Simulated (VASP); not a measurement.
Input of a VASP 6.6.1 run:

The input POSCAR:

```
Si
1.0
    0.0000000000      2.8421652185      2.8421652185
    2.8421652185      0.0000000000      2.8421652185
    2.8421652185      2.8421652185      0.0000000000
Si
2
Direct
    0.2500000000      0.2500000000      0.2500000000
    0.0000000000      0.0000000000      0.0000000000
```

INCAR.step1

```
  ALGO = Normal
  EDIFF = 1E-5
  ENCUT = 520
  GGA = PE
  ISIF = 2
  ISMEAR = 0
  LASPH = T
  LCHARG = F
  LREAL = F
  LWAVE = T
  NBANDS = 11
  NELM = 60
  PREC = Accurate
  SIGMA = 0.01
```

File INCAR.step2:

```
  ALGO = Normal
  EDIFF = 1E-7
  ENCUT = 520
  GGA = PE
  HFSCREEN = 0.2079
  ISIF = 2
  ISMEAR = 0
  ISTART = 1
  LASPH = T
  LCHARG = F
  LHFCALC = T
  LREAL = F
  LWAVE = F
  NBANDS = 11
  NELM = 60
  PREC = Accurate
  PRECFOCK = Normal
  SIGMA = 0.01
```

The input KPOINTS:

```
k-points
0
Gamma
  6 6 6
```

Potentials or basis: VASP PAW PBE potentials, release 64 (Si).

The run is started by

```bash
$ cat potpaw_PBE.64/Si/POTCAR > POTCAR
$ cp INCAR.step1 INCAR
$ mpirun -np 1 vasp_std > vasp.out
$ cp INCAR.step2 INCAR
$ mpirun -np 1 vasp_std > vasp.out
```

Predict the band gap on the k mesh.

1.47 eV (least direct gap 2.68 eV).

Estimate the pressure.

-10.0 GPa.

Caveat: the cell differs from its parent crystal (strain +4.4%); the PAW data sets were made with another functional, which shifts forces and pressure a little. A k mesh can miss the band edges.

Time and hardware: the HSE06 single point behind this (2 atoms in its input) needed 6.5 min on one MPI rank of Intel Xeon 6975P-C (Granite Rapids). The host was shared with other jobs, which can slow a run.
